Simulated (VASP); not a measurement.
# EuAg3 (P6_3/mmc) in VASP: single point with PBEsol+U

Aim: the single point of EuAg3 with PBEsol+U.

Everything below comes from runs of VASP 6.6.1. Logs are shortened: lines on timing, memory, paths and dates and some standing lists are left out, and cuts for length are marked.

## (1) The cell of the first run

It takes space group P6_3/mmc (No. 194, hexagonal). Conventional cell: a = 6.754 Å, b = 6.754 Å, c = 4.828 Å, α = 90.00°, β = 90.00°, γ = 120.00°. Within 4.3 Å of Eu (site symmetry -6m2) lie 12 Ag at 3.28 to 3.39 Å. Within 3.9 Å of Ag (site symmetry mm2) lie 8 Ag at 2.92 to 3.84 Å and 4 Eu at 3.28 to 3.39 Å.

## (2) Single point, PBEsol+U, collinear spin, antiferromagnetic start

File INCAR:

```
ALGO = Normal
EDIFF = 1E-6
ENCUT = 520
GGA = PS
ISIF = 2
ISMEAR = -1
ISPIN = 2
KPAR = 4
LASPH = True
LCHARG = False
LDAU = True
LDAUJ = 0 0
LDAUL = 3 -1
LDAUPRINT = 1
LDAUTYPE = 2
LDAUU = 6 0
LMAXMIX = 6
LORBIT = 11
LREAL = False
LWAVE = False
MAGMOM = 7 -7 0 0 0 0 0 0
NBANDS = 64
NELM = 150
PREC = Accurate
SIGMA = 0.1
```

File KPOINTS:

```
k-points
0
Gamma
  8 8 10
```

File POSCAR:

```
EuAg3
1.0
    6.7543657651      0.0000000000      0.0000000000
   -3.3771828826      5.8494523390      0.0000000000
    0.0000000000      0.0000000000      4.8279920000
Eu Ag
2 6
Direct
    0.6666666700      0.3333333300      0.2500000000
    0.3333333300      0.6666666700      0.7500000000
    0.2878370000      0.1439185000      0.7500000000
    0.8560815000      0.1439185000      0.7500000000
    0.8560815000      0.7121630000      0.7500000000
    0.7121630000      0.8560815000      0.2500000000
    0.1439185000      0.8560815000      0.2500000000
    0.1439185000      0.2878370000      0.2500000000
```

Potentials or basis: VASP PAW PBE potentials, release 64 (Eu, Ag).

On the command line:

```bash
$ cat potpaw_PBE.64/Eu/POTCAR potpaw_PBE.64/Ag/POTCAR > POTCAR
$ mpirun -np 4 vasp_std > vasp.out
```

OUTCAR:

```text
EDIFF = 1E-6
   ENCUT = 520
   GGA = PS
   ISIF = 2
   ISMEAR = -1
   ISPIN = 2
   LASPH = True
   LORBIT = 11
   LREAL = False
   NELM = 150
   PREC = Accurate

 ion  position               nearest neighbor table
   1  0.667  0.333  0.250-   4 3.28   4 3.28   3 3.28   3 3.28   5 3.28   5 3.28   8 3.39   6 3.39
                             7 3.39   7 3.39   8 3.39   6 3.39
   2  0.333  0.667  0.750-   7 3.28   7 3.28   6 3.28   6 3.28   8 3.28   8 3.28   5 3.39   3 3.39
                             4 3.39   4 3.39   5 3.39   3 3.39
   3  0.288  0.144  0.750-   5 2.92   4 2.92   7 2.94   7 2.94   8 2.94   8 2.94   1 3.28   1 3.28
                             2 3.39   2 3.39
   4  0.856  0.144  0.750-   3 2.92   5 2.92   8 2.94   8 2.94   6 2.94   6 2.94   1 3.28   1 3.28
                             2 3.39   2 3.39
   5  0.856  0.712  0.750-   3 2.92   4 2.92   7 2.94   7 2.94   6 2.94   6 2.94   1 3.28   1 3.28
                             2 3.39   2 3.39
   6  0.712  0.856  0.250-   8 2.92   7 2.92   4 2.94   4 2.94   5 2.94   5 2.94   2 3.28   2 3.28
                             1 3.39   1 3.39
   7  0.144  0.856  0.250-   6 2.92   8 2.92   5 2.94   5 2.94   3 2.94   3 2.94   2 3.28   2 3.28
                             1 3.39   1 3.39
   8  0.144  0.288  0.250-   6 2.92   7 2.92   4 2.94   4 2.94   3 2.94   3 2.94   2 3.28   2 3.28
                             1 3.39   1 3.39

  LATTYP: Found a hexagonal cell.
 ALAT       =     6.7543657651
 C/A-ratio  =     0.7147957585

  Lattice vectors:

 A1 = (   6.7543657651,   0.0000000000,   0.0000000000)
 A2 = (  -3.3771828826,   5.8494523390,   0.0000000000)
 A3 = (   0.0000000000,   0.0000000000,   4.8279920000)

Analysis of symmetry for initial positions (statically):
=====================================================================
 Subroutine PRICEL returns:
 Original cell was already a primitive cell.

 Routine SETGRP: Setting up the symmetry group for a
 hexagonal supercell.

 Subroutine GETGRP returns: Found 24 space group operations
 (whereof 12 operations were pure point group operations)
 out of a pool of 24 trial point group operations.

The static configuration has the point symmetry D_3d.
 The point group associated with its full space group is D_6h.

Analysis of symmetry for dynamics (positions and initial velocities):
=====================================================================
 Subroutine PRICEL returns:
 Original cell was already a primitive cell.

 Routine SETGRP: Setting up the symmetry group for a
 hexagonal supercell.

 Subroutine GETGRP returns: Found 24 space group operations
 (whereof 12 operations were pure point group operations)
 out of a pool of 24 trial point group operations.

The dynamic configuration has the point symmetry D_3d.
 The point group associated with its full space group is D_6h.

Analysis of structural, dynamic, and magnetic symmetry:
=====================================================================
 Subroutine PRICEL returns:
 Original cell was already a primitive cell.

 Routine SETGRP: Setting up the symmetry group for a
[... 226 lines left out ...]
 -0.0000  0.0000  0.0000 -0.0000 -0.0000  0.9744 -0.0000
 -0.0000 -0.0000 -0.0000  0.0000 -0.0000 -0.0000  0.9713

 occupancies and eigenvectors

  o =  0.0005  v =  0.0000  0.0000 -0.0000 -1.0000  0.0000 -0.0000  0.0000  0.0000  0.0000  0.0000  0.0000  0.0000  0.0000  0.0000      0.0000  0.0000  0.0000  0.0000  0.0000  0.0000  0.0000  0.0000  0.0000  0.0000  0.0000  0.0000  0.0000  0.0000
  o =  0.0005  v =  1.0000  0.0000  0.0000  0.0000 -0.0000 -0.0000 -0.0000  0.0000  0.0000  0.0000  0.0000  0.0000  0.0000  0.0000      0.0000  0.0000  0.0000  0.0000  0.0000  0.0000  0.0000  0.0000  0.0000  0.0000  0.0000  0.0000  0.0000  0.0000
  o =  0.0007  v =  0.0000 -0.0000  0.8791 -0.0000  0.4765  0.0000  0.0000  0.0000  0.0000  0.0000  0.0000  0.0000  0.0000  0.0000      0.0000  0.0000  0.0000  0.0000  0.0000  0.0000  0.0000  0.0000  0.0000  0.0000  0.0000  0.0000  0.0000  0.0000
  o =  0.0007  v =  0.0000  0.0000 -0.4765  0.0000  0.8791 -0.0000  0.0000  0.0000  0.0000  0.0000  0.0000  0.0000  0.0000  0.0000      0.0000  0.0000  0.0000  0.0000  0.0000  0.0000  0.0000  0.0000  0.0000  0.0000  0.0000  0.0000  0.0000  0.0000
  o =  0.0007  v =  0.0000 -0.9998 -0.0000 -0.0000  0.0000  0.0214 -0.0000  0.0000  0.0000  0.0000  0.0000  0.0000  0.0000  0.0000      0.0000  0.0000  0.0000  0.0000  0.0000  0.0000  0.0000  0.0000  0.0000  0.0000  0.0000  0.0000  0.0000  0.0000
  o =  0.0007  v =  0.0000  0.0214 -0.0000 -0.0000  0.0000  0.9998 -0.0000  0.0000  0.0000  0.0000  0.0000  0.0000  0.0000  0.0000      0.0000  0.0000  0.0000  0.0000  0.0000  0.0000  0.0000  0.0000  0.0000  0.0000  0.0000  0.0000  0.0000  0.0000
  o =  0.0008  v = -0.0000  0.0000  0.0000 -0.0000  0.0000 -0.0000 -1.0000  0.0000  0.0000  0.0000  0.0000  0.0000  0.0000  0.0000      0.0000  0.0000  0.0000  0.0000  0.0000  0.0000  0.0000  0.0000  0.0000  0.0000  0.0000  0.0000  0.0000  0.0000
  o =  0.9713  v =  0.0000  0.0000  0.0000  0.0000  0.0000  0.0000  0.0000 -0.0000  0.0000 -0.0000  0.0000 -0.0000 -0.0000 -1.0000      0.0000  0.0000  0.0000  0.0000  0.0000  0.0000  0.0000  0.0000  0.0000  0.0000  0.0000  0.0000  0.0000  0.0000
  o =  0.9723  v =  0.0000  0.0000  0.0000  0.0000  0.0000  0.0000  0.0000 -0.0000  0.0000  0.8647  0.0000  0.5023  0.0000 -0.0000      0.0000  0.0000  0.0000  0.0000  0.0000  0.0000  0.0000  0.0000  0.0000  0.0000  0.0000  0.0000  0.0000  0.0000
  o =  0.9723  v =  0.0000  0.0000  0.0000  0.0000  0.0000  0.0000  0.0000 -0.0000  0.0000 -0.5023 -0.0000  0.8647  0.0000  0.0000      0.0000  0.0000  0.0000  0.0000  0.0000  0.0000  0.0000  0.0000  0.0000  0.0000  0.0000  0.0000  0.0000  0.0000
  o =  0.9744  v =  0.0000  0.0000  0.0000  0.0000  0.0000  0.0000  0.0000  0.0000 -0.9980  0.0000  0.0000  0.0000  0.0630 -0.0000      0.0000  0.0000  0.0000  0.0000  0.0000  0.0000  0.0000  0.0000  0.0000  0.0000  0.0000  0.0000  0.0000  0.0000
  o =  0.9744  v =  0.0000  0.0000  0.0000  0.0000  0.0000  0.0000  0.0000 -0.0000 -0.0630  0.0000 -0.0000  0.0000 -0.9980 -0.0000      0.0000  0.0000  0.0000  0.0000  0.0000  0.0000  0.0000  0.0000  0.0000  0.0000  0.0000  0.0000  0.0000  0.0000
  o =  0.9762  v =  0.0000  0.0000  0.0000  0.0000  0.0000  0.0000  0.0000  0.0000 -0.0000  0.0000 -1.0000  0.0000  0.0000 -0.0000      0.0000  0.0000  0.0000  0.0000  0.0000  0.0000  0.0000  0.0000  0.0000  0.0000  0.0000  0.0000  0.0000  0.0000
  o =  0.9763  v =  0.0000  0.0000  0.0000  0.0000  0.0000  0.0000  0.0000 -1.0000 -0.0000  0.0000 -0.0000 -0.0000  0.0000  0.0000      0.0000  0.0000  0.0000  0.0000  0.0000  0.0000  0.0000  0.0000  0.0000  0.0000  0.0000  0.0000  0.0000  0.0000

 number of electron      99.9999981 magnetization      -0.0000000

 Free energy of the ion-electron system (eV)
  ---------------------------------------------------
  ext. energy  EPLUGINS =         0.00000000
  ---------------------------------------------------
  free energy    TOTEN  =       -42.63346160 eV

  energy without entropy =      -42.52580579  energy(sigma->0) =      -42.57963370

 E-fermi :   4.9345     XC(G=0): -10.7490

 val. band max:        4.9257698934   @ k =   0.3750   0.0000   0.3000
 cond. band min:       4.9435308718   @ k =   0.0000   0.0000   0.5000
 fundamental gap:      0.0177609784
 Fermi energy:         4.9344974047

 spin component 1

 k-point     1 :       0.0000    0.0000    0.0000
  band No.  band energies     occupation
      1     -35.2379      1.00000
      2     -32.1078      1.00000
      3     -14.2094      1.00000
      4     -14.2094      1.00000
      5     -14.1757      1.00000
      6     -11.9466      1.00000
[... 3113 lines left out ...]
     61      10.1435      0.00000
     62      10.5025      0.00000

 [... further k-points ...]

 [bands above 62 left out]

------------------------ aborting loop because EDIFF is reached ----------------------------------------

  FORCE on cell =-STRESS in cart. coord.  units (eV):
  Direction    XX          YY          ZZ          XY          YZ          ZX
  --------------------------------------------------------------------------------------
  -------------------------------------------------------------------------------------
  Total       -4.0214150     -4.0214150     -4.4796526      0.0000000      0.0000000      0.0000000
  in kB      -33.7771617    -33.7771617    -37.6260469      0.0000000      0.0000000      0.0000000
  external PRESSURE =     -35.0601235 kB  Pullay stress =       0.0000000 kB

 VOLUME and BASIS-vectors are now :
 -----------------------------------------------------------------------------
  energy-cutoff  :      520.00
  volume of cell :      190.75
      direct lattice vectors                 reciprocal lattice vectors
     6.754365765  0.000000000  0.000000000     0.148052391  0.085478088  0.000000000
    -3.377182883  5.849452339  0.000000000     0.000000000  0.170956175  0.000000000
     0.000000000  0.000000000  4.827992000     0.000000000  0.000000000  0.207125447

 POSITION                                       TOTAL-FORCE (eV/Angst)
 -----------------------------------------------------------------------------------
      3.37718      1.94982      1.20700         0.000000     -0.000000     -0.000000
     -0.00000      3.89963      3.62099         0.000000      0.000000     -0.000000
      1.45812      0.84184      3.62099        -0.236101     -0.136313     -0.000000
      5.29625      0.84184      3.62099         0.236101     -0.136313      0.000000
      3.37718      4.16576      3.62099        -0.000000      0.272626     -0.000000
      1.91907      5.00761      1.20700         0.236101      0.136313      0.000000
     -1.91907      5.00761      1.20700        -0.236101      0.136313      0.000000
     -0.00000      1.68369      1.20700         0.000000     -0.272626     -0.000000
 -----------------------------------------------------------------------------------
    total drift:                               -0.000033      0.000019     -0.000000

  FREE ENERGIE OF THE ION-ELECTRON SYSTEM (eV)
  ---------------------------------------------------
  free  energy   TOTEN  =       -42.6334615975 eV

  energy  without entropy=      -42.5258057950  energy(sigma->0) =      -42.57963370

 total charge

# of ion       s       p       d       f       tot
--------------------------------------------------
    1        2.043   5.742   0.215   6.814  14.815
    2        2.043   5.742   0.215   6.814  14.815
    3        0.484   0.213   9.132   0.000   9.829
    4        0.484   0.213   9.132   0.000   9.829
    5        0.484   0.213   9.132   0.000   9.829
    6        0.484   0.213   9.132   0.000   9.829
    7        0.484   0.213   9.132   0.000   9.829
    8        0.484   0.213   9.132   0.000   9.829
--------------------------------------------------
tot          6.988  12.762  55.223  13.628  88.602

 magnetization (x)

# of ion       s       p       d       f       tot
--------------------------------------------------
    1       -0.008  -0.100   0.047   6.805   6.745
    2        0.008   0.100  -0.047  -6.805  -6.745
    3        0.002   0.001  -0.002   0.000   0.001
    4        0.002   0.001  -0.002   0.000   0.001
    5        0.002   0.001  -0.002   0.000   0.001
    6       -0.002  -0.001   0.002   0.000  -0.001
    7       -0.002  -0.001   0.002   0.000  -0.001
    8       -0.002  -0.001   0.002   0.000  -0.001
--------------------------------------------------
tot          0.000   0.000   0.000   0.000   0.000
```

Wall time 7.8 min (4 MPI ranks of AMD EPYC 9R45 (Zen 5), shared host); peak memory 1.1 GiB.

Results:

| Item | Value |
| --- | --- |
| Free energy | -42.6335 eV |
| Pressure | -3.5 GPa |
| Largest force | 0.273 eV/Å |
| Band gap on the k mesh | zero (filled and empty bands overlap) |
| Net moment | 0.00 μB per cell |
| Site moments | Eu +6.75, -6.75; Ag +0.00, -0.00 (each value once) μB |
| Valence electrons inside the program's atomic spheres | Eu 14.81; Ag 9.83 |

Forces in eV/Å, atoms in the order of the input:
```
Eu   0.000  0.000  0.000
Eu   0.000  0.000  0.000
Ag  -0.236 -0.136  0.000
Ag   0.236 -0.136  0.000
Ag   0.000  0.273  0.000
Ag   0.236  0.136  0.000
Ag  -0.236  0.136  0.000
Ag   0.000 -0.273  0.000
```

Levels at points of the mesh, in eV from the Fermi level:
Spin up:
| k point | band 46 | band 47 | band 48 | band 49 | band 50 | band 51 | band 52 | band 53 | band 54 | band 55 |
| --- | --- | --- | --- | --- | --- | --- | --- | --- | --- | --- |
| (0.00, 0.00, 0.00) | -1.16 | -1.02 | -1.02 | -0.90 | -0.23 | -0.02 | -0.02 | 1.15 | 2.97 | 2.97 |
| (0.50, 0.00, 0.00) | -1.17 | -1.16 | -1.16 | -1.07 | 0.62 | 1.43 | 1.46 | 1.76 | 1.83 | 2.28 |
| (0.00, 0.00, 0.50) | -1.15 | -1.15 | 0.01 | 0.01 | 0.08 | 0.08 | 0.99 | 0.99 | 1.01 | 1.04 |
| (0.50, 0.00, 0.50) | -1.16 | -1.15 | -1.15 | -1.13 | -0.46 | -0.42 | 0.27 | 0.35 | 1.74 | 1.99 |
Spin down:
| k point | band 48 | band 49 | band 50 | band 51 | band 52 | band 53 |
| --- | --- | --- | --- | --- | --- | --- |
| (0.00, 0.00, 0.00) | -1.02 | -0.90 | -0.23 | -0.02 | -0.02 | 1.15 |
| (0.50, 0.00, 0.00) | -1.16 | -1.07 | 0.62 | 1.43 | 1.46 | 1.76 |
| (0.00, 0.00, 0.50) | 0.01 | 0.01 | 0.08 | 0.08 | 0.99 | 0.99 |
| (0.50, 0.00, 0.50) | -1.15 | -1.13 | -0.46 | -0.42 | 0.27 | 0.35 |

Eigenvalues of the final occupation matrices:
```tsv
site	spin	trace	eigenvalues
site 1 f	1	6.82	0.97 0.97 0.97 0.97 0.97 0.98 0.98
site 1 f	2	0.00	0.00 0.00 0.00 0.00 0.00 0.00 0.00
site 2 f	1	0.00	0.00 0.00 0.00 0.00 0.00 0.00 0.00
site 2 f	2	6.82	0.97 0.97 0.97 0.97 0.97 0.98 0.98
```

Caveat: the cell stands under tension; the antiferromagnetic order is the one typed at the start, and another may lie lower; the PAW data sets were made with another functional, which shifts forces and pressure a little; spin-orbit coupling is left out, which moves the levels of the heavy elements. The state reached can hang on the start; a lower one may exist.
